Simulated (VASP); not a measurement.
# LiMg8O8 (a cell with a defect) in VASP: a series of runs

One crystal, LiMg8O8 (a cell with a defect), is run at these levels: PBE; tasks: single point.

All numbers are computed with VASP 6.6.1; they aren't measurements. Logs are shortened: lines on timing, memory, paths and dates and some standing lists are left out, and cuts for length are marked.

## Step 1: The structure

The cell holds a defect, 17 atoms: a = 5.524 Å, b = 5.524 Å, c = 5.524 Å, α = 60.00°, β = 60.00°, γ = 60.00°.

## Step 2: Single point, PBE, collinear spin, typed start

The input, INCAR:

```
SYSTEM = LiMg8O8
  ALGO = Fast
  EDIFF = 1E-7
  ENCUT = 520
  GGA = PE
  ISIF = 2
  ISMEAR = 0
  ISPIN = 2
  LASPH = .TRUE.
  LCHARG = .FALSE.
  LORBIT = 11
  LREAL = Auto
  LWAVE = .FALSE.
  MAGMOM = 0 0 0 0 0 0 0 0 0 0 0 0 0 0 0 0 1
  NBANDS = 52
  NELM = 150
  PREC = Accurate
  SIGMA = 0.02
```

The input, KPOINTS:

```
k-points
0
G
  2 2 2
  0 0 0
```

The input, POSCAR:

```
LiMg8O8
1.0
    0.0000000000      3.9060000000      3.9060000000
    3.9060000000      0.0000000000      3.9060000000
    3.9060000000      3.9060000000      0.0000000000
Mg O Li
8 8 1
Direct
    0.0005505247      0.0010363893     -0.0009016740
    0.0098760801     -0.0327452025      0.5113344720
    0.0112099250      0.5109419964     -0.0340122543
    0.0111697910      0.5109021313      0.5116207508
    0.5007549080      0.0004564639     -0.0014161011
    0.5007624991      0.0004641792      0.4999644523
    0.5013482434      0.5002202351     -0.0008923896
    0.4676935948      0.5095572864      0.5112744229
    0.2461342796      0.2521112524      0.2507516525
    0.2532882130      0.2412201460      0.7526257423
    0.2535204464      0.7531945365      0.2413860171
    0.2535423436      0.7532182213      0.7516824005
    0.7520116123      0.2516661448      0.2511528444
    0.7520374303      0.2516936866      0.7448390090
    0.7524920172      0.7456717514      0.2507933354
    0.7414481954      0.7529920503      0.7526606398
    0.8756048962      0.3750424315      0.3744697802
```

Potentials or basis: VASP PAW PBE potentials, release 64 (Mg, O, Li_sv).

Launch:

```sh
> cat potpaw_PBE.64/Mg/POTCAR potpaw_PBE.64/O/POTCAR potpaw_PBE.64/Li_sv/POTCAR > POTCAR
> mpirun -np 1 vasp_std > vasp.out
```

OUTCAR:

```text
SYSTEM = LiMg8O8
   EDIFF = 1E-7
   ENCUT = 520
   GGA = PE
   ISIF = 2
   ISMEAR = 0
   ISPIN = 2
   LASPH = .TRUE.
   LORBIT = 11
   LREAL = Auto
   NELM = 150
   PREC = Accurate

 ion  position               nearest neighbor table
   1  0.001  0.001  0.999-  10 1.93  12 1.93  11 1.93  13 1.96  14 1.96  15 1.97   7 2.76   4 2.76
                             3 2.76   5 2.76   6 2.76   6 2.76   5 2.76   2 2.77   2 2.77   7 2.77
   2  0.010  0.967  0.511-  17 1.84  16 1.89  11 1.90  12 1.90  14 2.03  13 2.03   9 2.04   3 2.52
                             4 2.52   8 2.53   5 2.76   6 2.76   1 2.77   1 2.77   6 2.78   5 2.78
   3  0.011  0.511  0.966-  17 1.84  10 1.89  16 1.89  12 1.90  13 2.03  15 2.03   9 2.03   4 2.51
                             2 2.52   8 2.52   7 2.76   1 2.76   5 2.77   5 2.77   1 2.77   7 2.77
   4  0.011  0.511  0.512-  17 1.84  10 1.89  16 1.89  11 1.90  14 2.03  15 2.03   9 2.03   3 2.51
                             2 2.52   8 2.52   7 2.76   1 2.76   6 2.77   6 2.77   1 2.77   7 2.77
   5  0.501  0.000  0.999-  16 1.93  10 1.93  11 1.93  14 1.96   9 1.97  15 1.97   6 2.75   2 2.76
                             8 2.76   1 2.76   7 2.76   7 2.76   1 2.76   3 2.77   3 2.77   6 2.77
   6  0.501  0.000  0.500-  16 1.93  10 1.93  12 1.93  13 1.96   9 1.97  15 1.97   5 2.75   2 2.76
                             8 2.76   1 2.76   7 2.76   7 2.76   1 2.76   4 2.77   4 2.77   5 2.77
   7  0.501  0.500  0.999-  16 1.93  12 1.93  11 1.93  13 1.96  14 1.96   9 1.97   1 2.76   4 2.76
                             3 2.76   5 2.76   6 2.76   6 2.76   5 2.76   8 2.77   8 2.77   1 2.77
   8  0.468  0.510  0.511-  17 1.84  10 1.89  11 1.90  12 1.90  14 2.03  13 2.03  15 2.04   3 2.52
                             4 2.52   2 2.53   5 2.76   6 2.76   7 2.77   7 2.77   6 2.78   5 2.78
   9  0.246  0.252  0.251-  17 1.67   7 1.97   5 1.97   6 1.97   4 2.03   3 2.03   2 2.04
  10  0.253  0.241  0.753-   8 1.89   3 1.89   4 1.89   1 1.93   6 1.93   5 1.93
  11  0.254  0.753  0.241-   2 1.90   8 1.90   4 1.90   5 1.93   7 1.93   1 1.93
  12  0.254  0.753  0.752-   2 1.90   8 1.90   3 1.90   6 1.93   7 1.93   1 1.93
  13  0.752  0.252  0.251-  17 1.67   6 1.96   1 1.96   7 1.96   8 2.03   2 2.03   3 2.03
  14  0.752  0.252  0.745-  17 1.67   5 1.96   1 1.96   7 1.96   8 2.03   2 2.03   4 2.03
  15  0.752  0.746  0.251-  17 1.67   1 1.97   5 1.97   6 1.97   4 2.03   3 2.03   8 2.04
  16  0.741  0.753  0.753-   2 1.89   3 1.89   4 1.89   7 1.93   6 1.93   5 1.93
  17  0.876  0.375  0.374-  13 1.67  14 1.67   9 1.67  15 1.67   2 1.84   8 1.84   3 1.84   4 1.84

  LATTYP: Found a face centered cubic cell.
 ALAT       =     7.8120000000

  Lattice vectors:

 A1 = (   0.0000000000,   3.9060000000,   3.9060000000)
 A2 = (   3.9060000000,   0.0000000000,   3.9060000000)
 A3 = (   3.9060000000,   3.9060000000,   0.0000000000)

Analysis of symmetry for initial positions (statically):
=====================================================================
 Subroutine PRICEL returns:
 Original cell was already a primitive cell.

 Routine SETGRP: Setting up the symmetry group for a
 face centered cubic supercell.

 Subroutine GETGRP returns: Found  1 space group operations
 (whereof  1 operations were pure point group operations)
 out of a pool of 48 trial point group operations.

The static configuration has the point symmetry C_1 .

Analysis of symmetry for dynamics (positions and initial velocities):
=====================================================================
 Subroutine PRICEL returns:
 Original cell was already a primitive cell.

 Routine SETGRP: Setting up the symmetry group for a
 face centered cubic supercell.

 Subroutine GETGRP returns: Found  1 space group operations
 (whereof  1 operations were pure point group operations)
 out of a pool of 48 trial point group operations.

The dynamic configuration has the point symmetry C_1 .

Analysis of structural, dynamic, and magnetic symmetry:
=====================================================================
 Subroutine PRICEL returns:
 Original cell was already a primitive cell.

 Routine SETGRP: Setting up the symmetry group for a
 face centered cubic supercell.

 Subroutine GETGRP returns: Found  1 space group operations
 (whereof  1 operations were pure point group operations)
 out of a pool of 48 trial point group operations.

The overall configuration has the point symmetry C_1 .

 Subroutine INISYM returns: Found  1 space group operations
 (whereof  1 operations are pure point group operations),
 and found     1 'primitive' translations

----------------------------------------------------------------------------------------

                                     Primitive cell

[... 101 lines left out ...]
   ENCUT  =  520.0 eV  38.22 Ry    6.18 a.u.  10.27 10.27 10.27*2*pi/ulx,y,z
   NELM   =    150;   NELMIN=  2; NELMDL= -5     # of ELM steps
   EDIFF  = 0.1E-06   stopping-criterion for ELM
   LREAL  =      T    real-space projection
   EDIFFG = 0.1E-05   stopping-criterion for IOM
   NSW    =      0    number of steps for IOM
   IBRION =     -1    ionic relax: 0-MD 1-quasi-New 2-CG
   NFREE  =      0    steps in history (QN), initial steepest desc. (CG)
   ISIF   =      2    stress and relaxation
   ISYM   =      2    0-nonsym 1-usesym 2-fastsym
   POTIM  = 0.5000    time-step for ionic-motion
   TEBEG  =    0.0;   TEEND  =   0.0 temperature during run
   PSTRESS=    0.0 pullay stress
   NELECT =      67.0000    total number of electrons
   NUPDOWN=      -1.0000    fix difference up-down
   EMIN   =  10.00;   EMAX   =-10.00  energy-range for DOS
   EFERMI =   0.00;   METHOD = LEGACY
   ISMEAR =     0;   SIGMA  =   0.02  broadening in eV -4-tet -1-fermi 0-gaus
   EFERMI_NEDOS =   21; number of points for ismear=-14 and -15
   IALGO  =     68    algorithm
   IMIX   =      4    mixing-type and parameters
     AMIX     =   0.40;   BMIX     =  1.00
     AMIX_MAG =   1.60;   BMIX_MAG =  1.00
  volume/ion in A,a.u.               =       7.01        47.31
  Fermi-wavevector in a.u.,A,eV,Ry     =   1.351110  2.553229 24.837429  1.825500
  Thomas-Fermi vector in A             =   2.478559
   LORBIT       =     11    0 simple, 1 ext, 2 COOP (PROOUT), +10 PAW based schemes
   GGA     = PE    functional components
   LHFCALC =     F    Hartree Fock is set to
   AEXX    =    0.0000 exact exchange contribution
   IVDW    =     0    specifies the selected vdW correction
   LEPSILON=     F    determine dielectric tensor
   LRPA    =     F    only Hartree local field effects (RPA)
 spin polarized calculation
 RMM-DIIS sequential band-by-band and
 Gauss-broadening in eV      SIGMA  =   0.02
  energy-cutoff  :      520.00
  volume of cell :      119.19
 maximum number of plane-waves:      3250
 NGX is ok and might be reduce to    42
   NGX = 21   NGY = 21   NGZ = 21

 number of electron      67.0000000 magnetization       0.5000000

 Free energy of the ion-electron system (eV)
  ---------------------------------------------------
  ext. energy  EPLUGINS =         0.00000000
  ---------------------------------------------------
  free energy    TOTEN  =       -80.54727239 eV

  energy without entropy =      -80.54719820  energy(sigma->0) =      -80.54723530

 E-fermi :  14.5036     XC(G=0): -12.4164

 val. band max:       14.4686711713   @ k =   0.0000   0.0000   0.0000
 cond. band min:      14.5412667406   @ k =   0.5000   0.0000   0.0000
 fundamental gap:      0.0725955693
 Fermi energy:        14.5036024517

 spin component 1

 k-point     1 :       0.0000    0.0000    0.0000
  band No.  band energies     occupation
      1     -39.3348      1.00000
      2     -13.1517      1.00000
      3     -11.4045      1.00000
      4     -11.4018      1.00000
      5     -11.4000      1.00000
      6     -11.1965      1.00000
[... 373 lines left out ...]
     44      18.1910      0.00000
     45      18.2269      0.00000
 Fermi energy:        14.5036024517

 spin component 2

 k-point     1 :       0.0000    0.0000    0.0000
  band No.  band energies     occupation
      1     -39.3275      1.00000
      2     -13.1202      1.00000
      3     -11.3914      1.00000
      4     -11.3875      1.00000
      5     -11.3836      1.00000
      6     -11.1905      1.00000
[... 373 lines left out ...]
     44      18.3853      0.00000
     45      18.3903      0.00000
 [bands above 45 left out]

------------------------ aborting loop because EDIFF is reached ----------------------------------------

  FORCE on cell =-STRESS in cart. coord.  units (eV):
  Direction    XX          YY          ZZ          XY          YZ          ZX
  --------------------------------------------------------------------------------------
  -------------------------------------------------------------------------------------
  Total       65.7627094     65.7649413     66.5220257      0.2255980     -0.0070218      0.0057619
  in kB      884.0230062    884.0530092    894.2302060      3.0326275     -0.0943915      0.0774554
  external PRESSURE =     887.4354071 kB  Pullay stress =       0.0000000 kB

 VOLUME and BASIS-vectors are now :
 -----------------------------------------------------------------------------
  energy-cutoff  :      520.00
  volume of cell :      119.19
      direct lattice vectors                 reciprocal lattice vectors
     0.000000000  3.906000000  3.906000000    -0.128008193  0.128008193  0.128008193
     3.906000000  0.000000000  3.906000000     0.128008193 -0.128008193  0.128008193
     3.906000000  3.906000000  0.000000000     0.128008193  0.128008193 -0.128008193

 POSITION                                       TOTAL-FORCE (eV/Angst)
 -----------------------------------------------------------------------------------
      3.90653      3.90463      0.00620        -0.015924      0.015667      0.011252
      5.77537      2.03585      3.81667        -0.005689      0.003505      0.006718
      5.76889      3.81693      2.03953         0.004557      0.007269      0.005516
      3.99397      2.04202      2.03921        -0.007830     -0.004604      0.006930
      3.90225      5.85642      1.95773        -0.009837     -0.009469     -0.015190
      1.95467      3.90884      1.95779         0.008789      0.009840     -0.015757
[... 9 lines left out ...]
      5.88108      5.83599      5.83728         0.004672     -0.005610     -0.007682
      2.92759      4.88279      4.88503         0.006175     -0.001012     -0.008919
 -----------------------------------------------------------------------------------
    total drift:                               -0.000108     -0.003594      0.001779

  FREE ENERGIE OF THE ION-ELECTRON SYSTEM (eV)
  ---------------------------------------------------
  free  energy   TOTEN  =       -80.5472723942 eV

  energy  without entropy=      -80.5471982001  energy(sigma->0) =      -80.54723530

 total charge

# of ion       s       p       d       tot
------------------------------------------
    1        0.191   0.272   0.145   0.608
    2        0.209   0.295   0.157   0.661
    3        0.209   0.296   0.157   0.661
    4        0.209   0.295   0.157   0.661
    5        0.191   0.273   0.145   0.609
    6        0.191   0.273   0.145   0.609
[... 9 lines left out ...]
   16        1.568   3.718   0.000   5.286
   17        2.123   0.371   0.000   2.494
--------------------------------------------------
tot         16.243  32.265   1.208  49.716

 magnetization (x)

# of ion       s       p       d       tot
------------------------------------------
    1        0.001   0.008   0.006   0.015
    2        0.001   0.009   0.007   0.016
    3        0.001   0.009   0.007   0.017
    4        0.001   0.009   0.007   0.017
    5        0.001   0.007   0.006   0.014
    6        0.001   0.007   0.006   0.014
[... 9 lines left out ...]
   16        0.003  -0.009   0.000  -0.006
   17        0.000   0.011   0.000   0.011
--------------------------------------------------
tot          0.038   0.017   0.054   0.109
```

Wall time 13 min (1 thread of Intel Xeon Platinum 8488C (Sapphire Rapids), shared host); peak memory 0.35 GiB.

Results:

```
Free energy                                           : -80.5473 eV
Largest force                                         : 0.069 eV/Å
Band gap on the k mesh                                : none (metal or under the smearing width)
Net moment                                            : 0.50 μB per cell
Valence electrons inside the program's atomic spheres : Mg 0.61, 0.66; O 5.25, 5.29, 5.28; Li 2.49
```

Forces on the atoms (eV/Å):
```
Mg  -0.016  0.016  0.011
Mg  -0.006  0.004  0.007
Mg   0.005  0.007  0.006
Mg  -0.008 -0.005  0.007
Mg  -0.010 -0.009 -0.015
Mg   0.009  0.010 -0.016
Mg   0.015 -0.015  0.012
Mg   0.005 -0.007  0.002
O   -0.030  0.029  0.035
O   -0.009  0.008 -0.009
O   -0.014 -0.014  0.011
O    0.013  0.013  0.010
O   -0.037 -0.036 -0.040
O    0.038  0.039 -0.042
O    0.033 -0.033  0.040
O    0.005 -0.006 -0.008
Li   0.006 -0.001 -0.009
```

Caveat: the k mesh is coarse (spacing up to 0.70 Å⁻¹), so the values aren't converged; the cutoff is under 1.25 times the usual one of these potentials, so pressure, stress and relaxed cells hold a basis-set (Pulay) error; the pressure on the cell as given is tens of GPa.

## Step 3: Single point, PBE, collinear spin, typed start

The input, INCAR:

```
PREC     = Accurate       # precision mode
ENCUT    = 520            # plane-wave cutoff, eV
EDIFF    = 1E-6           # SCF threshold, eV
ISMEAR   = 0              # smearing method
SIGMA    = 0.02           # smearing width, eV
LREAL    = Auto         
LASPH    = True           # aspherical terms in the spheres
NELM     = 150            # most SCF steps
ALGO     = Normal         # electronic algorithm
ISIF     = 2              # what is computed and relaxed
LWAVE    = False          # write WAVECAR
LCHARG   = True           # write CHGCAR
ISPIN    = 2              # spin polarisation
MAGMOM   = 0 0 0 0 0 0 0 0 0 0 0 0 0 0 0 0 1 # initial moments
LORBIT   = 11             # projections on sites
GGA      = PE             # functional
LELF     = True           # ELF
LVHAR    = True         
NBANDS   = 52             # bands
```

The input, KPOINTS:

```
regular mesh
0
Gamma
  2 2 2
```

The input, POSCAR:

```
LiMg8O8
1.0
    0.0000000000      3.9060000000      3.9060000000
    3.9060000000      0.0000000000      3.9060000000
    3.9060000000      3.9060000000      0.0000000000
Mg O Li
8 8 1
Direct
   -0.0014088453      0.0011335926      0.0010429486
   -0.0008070446      0.0015100061      0.5002379694
   -0.0008073263      0.5003280107      0.0014206470
    0.0324001574      0.4888594801      0.4887516149
    0.4993730392      0.0011331370      0.0010425287
    0.4887756331      0.0341292256      0.4885322290
    0.4887662075      0.4886283598      0.0340489239
    0.4901800933      0.4888454513      0.4887395153
    0.2466370042      0.2475240596      0.2474384801
    0.2463706970      0.2485947530      0.7588110900
    0.2463672897      0.7589178758      0.2484976415
    0.2541291822      0.7493553139      0.7492740302
    0.7585997453      0.2475119494      0.2474229440
    0.7479472380      0.2552609621      0.7489779395
    0.7479450649      0.7490581077      0.2551862016
    0.7473696763      0.7493565980      0.7492743252
    0.6246506581      0.6254108475      0.6253759109
```

Potentials or basis: VASP PAW PBE potentials, release 64 (Mg, O, Li_sv).

Launch:

```sh
> cat potpaw_PBE.64/Mg/POTCAR potpaw_PBE.64/O/POTCAR potpaw_PBE.64/Li_sv/POTCAR > POTCAR
> mpirun -np 1 vasp_std > vasp.out
```

It took 4.9 min on 1 thread of Intel Xeon Platinum 8488C (Sapphire Rapids), shared host; peak memory 0.35 GiB.

Results (log left out):

```yaml
Free_energy: -80.5472 eV
Largest_force: 0.077 eV/Å
Band_gap_on_the_k_mesh: none (metal or under the smearing width)
Net_moment: 0.50 μB per cell
Valence_electrons_inside_the_program's_atomic_spheres: Mg 0.61, 0.66; O 5.29, 5.28, 5.25; Li 2.49
```

Forces on the atoms (eV/Å):
```
Mg   0.003  0.016  0.016
Mg  -0.013 -0.010  0.014
Mg  -0.013  0.014 -0.011
Mg   0.008  0.007  0.007
Mg   0.006 -0.016 -0.016
Mg   0.008  0.000 -0.004
Mg   0.007 -0.004  0.000
Mg   0.008 -0.009 -0.010
O   -0.005 -0.001 -0.001
O   -0.001  0.013 -0.011
O   -0.001 -0.010  0.012
O    0.046 -0.044 -0.044
O   -0.004  0.000  0.000
O   -0.049  0.042 -0.041
O   -0.049 -0.040  0.041
O    0.045  0.044  0.044
Li   0.004  0.001  0.004
```

Levels at points of the mesh, in eV from the Fermi level:
Spin up:
```
           k point  band 30  band 31  band 32  band 33  band 34  band 35  band 36  band 37
(0.00, 0.00, 0.00)   -10.05    -9.21    -9.21    -9.21    -1.92    -0.46    -0.09    -0.08
(0.50, 0.00, 0.00)    -9.74    -9.73    -9.67    -9.67     0.04     0.07     1.20     1.42
(0.00, 0.50, 0.00)    -9.73    -9.73    -9.67    -9.67     0.05     0.07     1.19     1.43
(0.00, 0.00, 0.50)    -9.73    -9.73    -9.67    -9.67     0.05     0.07     1.19     1.43
(0.50, 0.50, 0.50)    -9.74    -9.73    -9.67    -9.67     0.04     0.07     1.20     1.42
(0.50, 0.50, 0.00)   -10.14   -10.06   -10.06    -9.98     0.74     1.49     1.58     1.91
(0.00, 0.50, 0.50)   -10.14   -10.06   -10.05    -9.97     0.75     1.51     1.59     1.89
(0.50, 0.00, 0.50)   -10.14   -10.06   -10.06    -9.98     0.74     1.49     1.58     1.91
```
Spin down:
```tsv
k point	band 30	band 31	band 32	band 33	band 34	band 35	band 36	band 37
(0.00, 0.00, 0.00)	-10.04	-9.21	-9.21	-9.21	-1.75	-0.42	0.14	0.26
(0.50, 0.00, 0.00)	-9.73	-9.73	-9.67	-9.67	0.16	0.26	1.29	1.71
(0.00, 0.50, 0.00)	-9.73	-9.73	-9.67	-9.67	0.18	0.21	1.32	1.64
(0.00, 0.00, 0.50)	-9.73	-9.73	-9.67	-9.67	0.18	0.21	1.32	1.64
(0.50, 0.50, 0.50)	-9.73	-9.73	-9.67	-9.67	0.16	0.26	1.29	1.71
(0.50, 0.50, 0.00)	-10.14	-10.05	-10.05	-9.97	0.82	1.57	1.74	2.14
(0.00, 0.50, 0.50)	-10.13	-10.05	-10.04	-9.96	0.79	1.55	1.74	2.17
(0.50, 0.00, 0.50)	-10.14	-10.05	-10.05	-9.97	0.82	1.57	1.74	2.14
```

Caveat: the k mesh is coarse (spacing up to 0.70 Å⁻¹), so the values aren't converged; the cutoff is under 1.25 times the usual one of these potentials, so pressure, stress and relaxed cells hold a basis-set (Pulay) error; the pressure on the cell as given is tens of GPa.
